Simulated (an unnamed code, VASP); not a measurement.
# WC (Qusongite): VASP beside the unnamed code, part 2 of 2

Wanted: the spread between two codes on one cell, functional and k mesh. The cell is taken from a series of runs on this material, whose earlier steps may have relaxed, scaled, displaced or heated it; both programs get it as it stands.

VASP 6.6.1 and the unnamed code.

So far: Starting point; the unnamed code: zone-centre phonons, PBEsol.

## 3. VASP: zone-centre phonons, PBEsol

Level of this step: PBEsol; plane waves and PAW (W, C) (VASP).

The same cell, functional, mesh and smearing now go to VASP, with its own data sets.

Lines of VASP's logs that name or quote its potential files are left out.

Contents of INCAR:

```
SYSTEM = WC
PREC = Accurate
ENCUT = 600
EDIFF = 1E-08
NELM = 120
ISMEAR = 1
SIGMA = 0.15
LREAL = .FALSE.
ALGO = Normal
GGA = PS
NBANDS = 11
LASPH = .TRUE.
LORBIT = 11
LWAVE = .FALSE.
LCHARG = .FALSE.
ISIF = 2
IBRION = 8
GGA_COMPAT = .FALSE.
KPAR = 2
```

Contents of POSCAR:

```
WC
1.0
    2.8984900685      0.0000000000      0.0000000000
   -1.4492450342      2.5101660319      0.0000000000
    0.0000000000      0.0000000000      2.8272865690
W C
1 1
Direct
    0.0000000000      0.0000000000      0.0000000000
    0.6666666667      0.3333333333      0.5000000000
```

Contents of KPOINTS:

```
Automatic mesh
0
Gamma
15 15 16
0 0 0
```

Potentials, in the order of the species: W and C (PBE family, release 64).

Launch:

```sh
mpirun -np 2 vasp_std
```

Numbers of over 12 decimals in the logs are rounded to 6 here.

What it wrote:

```text
[banner, memory and clock lines left out]
running    2 mpi-ranks, on    1 nodes
 distrk:  each k-point on    1 cores,    2 groups
 distr:  one band on    1 cores,    1 groups

 POSCAR found type information on POSCAR W C
 POSCAR found :  2 types and       2 ions
|                                                                             |
|               ----> ADVICE to this user running VASP <----                  |
|                                                                             |
|     You enforced a specific xc type in the INCAR file but a different       |
|     [... a line on the potential file left out ...]
|     I HOPE YOU KNOW WHAT YOU ARE DOING!                                     |
|                                                                             |

 LDA part: xc-table for (Slater+PW92), standard interpolation
 POSCAR, INCAR and KPOINTS ok, starting setup
 FFT: planning ... GRIDC
 FFT: planning ... GRID_SOFT
 FFT: planning ... GRID
 WAVECAR not read
 entering main loop
       N       E                     dE             d eps       ncg     rms          rms(c)
DAV:   1     0.268509512978E+02    0.26851E+02   -0.54665E+03  5346   0.927E+02
DAV:   2    -0.248301760623E+02   -0.51681E+02   -0.49387E+02  6147   0.214E+02
DAV:   3    -0.269431694788E+02   -0.21130E+01   -0.20885E+01  6662   0.358E+01
DAV:   4    -0.269570194698E+02   -0.13850E-01   -0.13845E-01  5793   0.340E+00
DAV:   5    -0.269570781402E+02   -0.58670E-04   -0.58668E-04  6583   0.219E-01    0.350E+01
DAV:   6    -0.241066971527E+02    0.28504E+01   -0.12577E+01  6402   0.218E+01    0.117E+01
DAV:   7    -0.240290133408E+02    0.77684E-01   -0.60727E-01  5484   0.620E+00    0.841E+00
DAV:   8    -0.239880082702E+02    0.41005E-01   -0.10505E-01  5882   0.239E+00    0.201E+00
DAV:   9    -0.239823891333E+02    0.56191E-02   -0.14979E-02  5799   0.782E-01    0.129E-01
DAV:  10    -0.239823202236E+02    0.68910E-04   -0.85307E-04  6240   0.256E-01    0.189E-01
DAV:  11    -0.239823070692E+02    0.13154E-04   -0.70548E-05  6357   0.596E-02    0.861E-03
DAV:  12    -0.239823049211E+02    0.21480E-05   -0.31318E-06  5982   0.121E-02    0.134E-02
DAV:  13    -0.239823049739E+02   -0.52794E-07   -0.32644E-07  6546   0.553E-03    0.114E-03
DAV:  14    -0.239823049543E+02    0.19599E-07   -0.80954E-09  3509   0.770E-04    0.143E-03
DAV:  15    -0.239823049709E+02   -0.16546E-07   -0.28040E-09  2823   0.478E-04    0.307E-04
DAV:  16    -0.239823049717E+02   -0.83810E-09   -0.19148E-10  2757   0.127E-04
   1 F= -.23982305E+02 E0= -.23982315E+02  d E =0.289285E-04
 Linear response reoptimize wavefunctions to high precision
DAV:   1    -0.239823049724E+02   -0.64074E-09   -0.18804E-11  3030   0.348E-05
DAV:   2    -0.239823049724E+02    0.70486E-11   -0.10535E-12  2751   0.131E-05
 Linear response DOF=           4
 Linear response progress:
  Degree of freedom:   1/  4
       N       E                     dE             d eps       ncg     rms          rms(c)
RMM:   1    -0.109491483352E+00   -0.10949E+00   -0.87438E-02 44663   0.192E+00
RMM:   2    -0.106579709278E+00    0.29118E-02   -0.19098E-03 34158   0.352E-01    0.210E-01
RMM:   3    -0.105625084229E+00    0.95463E-03   -0.33500E-04 35682   0.113E-01    0.123E-01
RMM:   4    -0.105187721912E+00    0.43736E-03   -0.53504E-04 35755   0.142E-01    0.192E-02
RMM:   5    -0.105205480961E+00   -0.17759E-04    0.16506E-06 37081   0.167E-02    0.381E-03
RMM:   6    -0.105207583427E+00   -0.21025E-05   -0.25631E-07 36932   0.229E-03    0.136E-03
RMM:   7    -0.105207488160E+00    0.95267E-07   -0.34594E-08 36700   0.102E-03    0.111E-04
RMM:   8    -0.105206623215E+00    0.86495E-06   -0.42414E-07 37881   0.227E-04    0.223E-05
RMM:   9    -0.105206636670E+00   -0.13456E-07   -0.91341E-08 38748   0.601E-05    0.528E-06
RMM:  10    -0.105206630257E+00    0.64128E-08   -0.71338E-08 38924   0.340E-05    0.281E-06
 first order change of Fermi-energy  -0.90321E-04
 force on displaced ion       1 direction 1 : -16.381   0.003   0.000
 Linear response progress:
  Degree of freedom:   2/  4
       N       E                     dE             d eps       ncg     rms          rms(c)
RMM:   1    -0.114677385983E+00   -0.11468E+00   -0.95104E-02 17171   0.198E+00
RMM:   2    -0.110862037909E+00    0.38153E-02   -0.23028E-03 12568   0.403E-01    0.174E-01
RMM:   3    -0.110216213598E+00    0.64582E-03   -0.22318E-04 13152   0.104E-01    0.966E-02
RMM:   4    -0.110103972696E+00    0.11224E-03   -0.37379E-04 12998   0.129E-01    0.141E-02
RMM:   5    -0.110118928648E+00   -0.14956E-04   -0.27150E-06 13678   0.137E-02    0.459E-03
RMM:   6    -0.110131617658E+00   -0.12689E-04   -0.24218E-09 13646   0.210E-03    0.110E-03
RMM:   7    -0.110132446216E+00   -0.82856E-06   -0.19613E-09 13407   0.709E-04    0.246E-04
RMM:   8    -0.110132185126E+00    0.26109E-06   -0.40759E-09 13919   0.176E-04    0.684E-05
RMM:   9    -0.110131738830E+00    0.44630E-06    0.19269E-09 14091   0.639E-05    0.491E-06
RMM:  10    -0.110131715936E+00    0.22894E-07    0.37204E-09 14296   0.182E-05    0.172E-06
RMM:  11    -0.110131715396E+00    0.54037E-09   -0.42963E-09 11578   0.103E-05    0.306E-07
 first order change of Fermi-energy  -0.31851E-03
 force on displaced ion       1 direction 3 :   0.000   0.000 -14.872
 Linear response progress:
  Degree of freedom:   3/  4
       N       E                     dE             d eps       ncg     rms          rms(c)
RMM:   1    -0.117512731890E+00   -0.11751E+00    0.47911E-02 52496   0.205E+00
RMM:   2    -0.115648780636E+00    0.18640E-02   -0.21626E-03 34819   0.437E-01    0.209E-01
RMM:   3    -0.115929345850E+00   -0.28057E-03   -0.42293E-04 33066   0.140E-01    0.112E-01
RMM:   4    -0.116674131128E+00   -0.74479E-03   -0.31368E-04 33080   0.114E-01    0.257E-02
RMM:   5    -0.116632753086E+00    0.41378E-04   -0.45183E-06 36278   0.195E-02    0.142E-03
RMM:   6    -0.116647833451E+00   -0.15080E-04   -0.31632E-07 36297   0.256E-03    0.491E-04
RMM:   7    -0.116644308695E+00    0.35248E-05   -0.14163E-08 36873   0.445E-04    0.878E-05
RMM:   8    -0.116644556533E+00   -0.24784E-06   -0.51048E-08 37055   0.931E-05    0.314E-05
RMM:   9    -0.116644425499E+00    0.13103E-06   -0.28708E-08 38580   0.308E-05    0.306E-06
RMM:  10    -0.116644414699E+00    0.10799E-07   -0.11404E-08 34971   0.155E-05    0.102E-06
RMM:  11    -0.116644409777E+00    0.49221E-08   -0.72555E-09 28004   0.141E-05    0.283E-07
 first order change of Fermi-energy   0.17928E-04
 force on displaced ion       2 direction 1 : -16.382   0.002   0.000
 Linear response progress:
  Degree of freedom:   4/  4
       N       E                     dE             d eps       ncg     rms          rms(c)
RMM:   1    -0.121366031890E+00   -0.12137E+00    0.61486E-02 19279   0.214E+00
RMM:   2    -0.120295799936E+00    0.10702E-02   -0.23409E-03 12908   0.461E-01    0.187E-01
RMM:   3    -0.120443304837E+00   -0.14750E-03   -0.76816E-04 12220   0.180E-01    0.912E-02
RMM:   4    -0.121325467876E+00   -0.88216E-03   -0.55493E-04 12543   0.139E-01    0.216E-02
RMM:   5    -0.121308872370E+00    0.16596E-04   -0.10996E-05 13272   0.232E-02    0.288E-03
RMM:   6    -0.121344267095E+00   -0.35395E-04   -0.98762E-07 12833   0.568E-03    0.452E-04
RMM:   7    -0.121343808942E+00    0.45815E-06   -0.81378E-08 13612   0.953E-04    0.167E-04
RMM:   8    -0.121342773671E+00    0.10353E-05   -0.36705E-08 13625   0.124E-04    0.444E-05
RMM:   9    -0.121342640755E+00    0.13292E-06   -0.21951E-08 13812   0.535E-05    0.143E-05
RMM:  10    -0.121342562611E+00    0.78144E-07   -0.22700E-08 14033   0.297E-05    0.100E-06
RMM:  11    -0.121342559202E+00    0.34092E-08   -0.22892E-08 12748   0.147E-05    0.403E-07
 first order change of Fermi-energy   0.87309E-04
 force on displaced ion       2 direction 3 :   0.000   0.000 -14.868
 Linear response finished
```

From OUTCAR (step 3):

```text
ion  position               nearest neighbor table
   1  0.000  0.000  0.000-   2 2.19   2 2.19   2 2.19   2 2.19   2 2.19   2 2.19
   2  0.667  0.333  0.500-   1 2.19   1 2.19   1 2.19   1 2.19   1 2.19   1 2.19

  LATTYP: Found a hexagonal cell.
 ALAT       =     2.8984900685
 C/A-ratio  =     0.9754342786

 Subroutine GETGRP returns: Found 12 space group operations
 (whereof 12 operations were pure point group operations)

The static configuration has the point symmetry D_3h.

 Found    243 irreducible k-points:

   k-points           NKPTS =    243   k-points in BZ     NKDIM =    243   number of bands    NBANDS=     11

   dimension x,y,z NGX =    24 NGY =   24 NGZ =   24
   dimension x,y,z NGXF=    48 NGYF=   48 NGZF=   48

   ENCUT  =  600.0 eV  44.10 Ry    6.64 a.u.   5.79  5.79  5.65*2*pi/ulx,y,z

   NELECT =      10.0000    total number of electrons

 k-points in reciprocal lattice and weights: Automatic mesh
   0.00000000  0.00000000  0.00000000       0.000
   0.06666667  0.00000000  0.00000000       0.002
   0.13333333  0.00000000  0.00000000       0.002
   0.20000000  0.00000000  0.00000000       0.002
   0.26666667  0.00000000  0.00000000       0.002
   0.33333333  0.00000000  0.00000000       0.002
   0.40000000  0.00000000  0.00000000       0.002
   0.46666667  0.00000000  0.00000000       0.002
   0.06666667  0.06666667  0.00000000       0.002
[...]
0.33333333  0.26666667  0.50000000       0.003
   0.33333333  0.33333333  0.50000000       0.001

 average (electrostatic) potential at core
       1 -36.9345       2 -46.1973

  Total       -0.0784885     -0.0784885     -0.0085237     -0.0000000     -0.0000000     -0.0000000
  in kB       -6.1132538     -6.1132538     -0.6638858     -0.0000000     -0.0000000     -0.0000000
  external PRESSURE =      -4.2967978 kB  Pullay stress =       0.0000000 kB

  energy-cutoff  :      600.00
  volume of cell :       20.57
      direct lattice vectors                 reciprocal lattice vectors
     2.898490069  0.000000000  0.000000000     0.345007220  0.199190011  0.000000000
    -1.449245034  2.510166032  0.000000000     0.000000000  0.398380022  0.000000000
     0.000000000  0.000000000  2.827286569     0.000000000  0.000000000  0.353696018

 POSITION                                       TOTAL-FORCE (eV/Angst)
 -----------------------------------------------------------------------------------
      0.00000      0.00000      0.00000        -0.000000      0.000000      0.000000
      1.44925      0.83672      1.41364         0.000000     -0.000000      0.000000
 -----------------------------------------------------------------------------------
    total drift:                               -0.000000      0.000000      0.000000

 Eigenvectors and eigenvalues of the dynamical matrix
 ----------------------------------------------------

   1 f  =   18.844770 THz   118.405181 2PiTHz  628.593862 cm-1    77.935671 meV
             X         Y         Z           dx          dy          dz
      0.000000  0.000000  0.000000    -0.221767   -0.110182   -0.000000
      1.449245  0.836722  1.413643     0.867665    0.431087   -0.000000

   2 f  =   18.844770 THz   118.405181 2PiTHz  628.593862 cm-1    77.935671 meV
             X         Y         Z           dx          dy          dz
      0.000000  0.000000  0.000000     0.110182   -0.221767   -0.000000
      1.449245  0.836722  1.413643    -0.431087    0.867665   -0.000000

   3 f  =   17.952641 THz   112.799769 2PiTHz  598.835641 cm-1    74.246123 meV
             X         Y         Z           dx          dy          dz
      0.000000  0.000000  0.000000    -0.000000   -0.000000   -0.247669
      1.449245  0.836722  1.413643     0.000000    0.000000    0.968845

   4 f/i=    0.000129 THz     0.000808 2PiTHz    0.004292 cm-1     0.000532 meV
             X         Y         Z           dx          dy          dz
      0.000000  0.000000  0.000000    -0.047779    0.967676   -0.000000
      1.449245  0.836722  1.413643    -0.012212    0.247329   -0.000000

   5 f/i=    0.000129 THz     0.000808 2PiTHz    0.004292 cm-1     0.000532 meV
             X         Y         Z           dx          dy          dz
      0.000000  0.000000  0.000000    -0.967676   -0.047779    0.000000
      1.449245  0.836722  1.413643    -0.247329   -0.012212    0.000000

   6 f/i=    0.000592 THz     0.003718 2PiTHz    0.019740 cm-1     0.002447 meV
             X         Y         Z           dx          dy          dz
      0.000000  0.000000  0.000000    -0.000000   -0.000000   -0.968845
      1.449245  0.836722  1.413643    -0.000000   -0.000000   -0.247669

 ELASTIC MODULI CONTR FROM IONIC RELAXATION (kBar)
 Direction    XX          YY          ZZ          XY          YZ          ZX
 --------------------------------------------------------------------------------
 XX        -135.8401    135.8401     -0.0000     -0.0000      0.0000      0.0000
 YY         135.8401   -135.8401      0.0000     -0.0000     -0.0000      0.0000
 ZZ          -0.0000      0.0000     -0.0000     -0.0000      0.0000      0.0000
 XY          -0.0000     -0.0000     -0.0000   -135.8401      0.0000      0.0000
 YZ           0.0000     -0.0000      0.0000      0.0000     -0.0000      0.0000
 ZX           0.0000      0.0000      0.0000      0.0000      0.0000      0.0000
 --------------------------------------------------------------------------------
```

## 4. Side by side

Known differences besides the potentials themselves: VASP's run holds the zone centre alone; the data sets hold 18 valence electrons in the unnamed code (on its default PAW (the set named soft_2) files) and 10 in VASP; the cutoff is 420 eV in the unnamed code and 600 eV in VASP; the unnamed code makes its cores anew for this functional, VASP keeps those of its PBE data sets. Total energies have different zeros and are not compared.

Both answers:

```csv
quantity,unnamed code,VASP,difference
optical mode 1 (cm⁻¹),590.1,598.8,-1.45 %
optical mode 2 to 3 (cm⁻¹),622.1,628.6,-1.03 %
```

Modes are paired by rising frequency, not by their patterns, so a pair may set unlike modes beside each other; they are those without the splitting of longitudinal modes.

## 5. Results

```
r.m.s. difference of the optical zone-centre modes, each program's sorted by frequency (zone-centre phonons, PBEsol) : 7.3 cm⁻¹
difference in optical mode 1 (zone-centre phonons, PBEsol)                                                           : -1.5 %
```

In words: The r.m.s. difference of the optical zone-centre modes, each program's sorted by frequency is 7.3 cm⁻¹ (zone-centre phonons, PBEsol). The data sets hold unlike numbers of valence electrons (18 in the unnamed code and 10 in VASP), so part of the differences may come from the potentials. Among the rows given in per cent, the largest difference of the zone-centre phonons, PBEsol pair is in optical mode 1, -1.5 %. How closely two codes agree says nothing of how well the functional describes the real material.

[Lines on the potential files, build, host, timing and source positions are cut from VASP's logs without a mark.]

[Logs are printed without paths, hosts, clocks, repeated set-up lines and the standing remarks that a program may print on its own settings, such as how far it seeks lower states.]

[Hosts, paths, dates, database ids (printed as entryN), source tags and the programs' standing remarks are cut or masked in the printed files.]

[VASP runs that did not converge can be left out without a line of their own.]
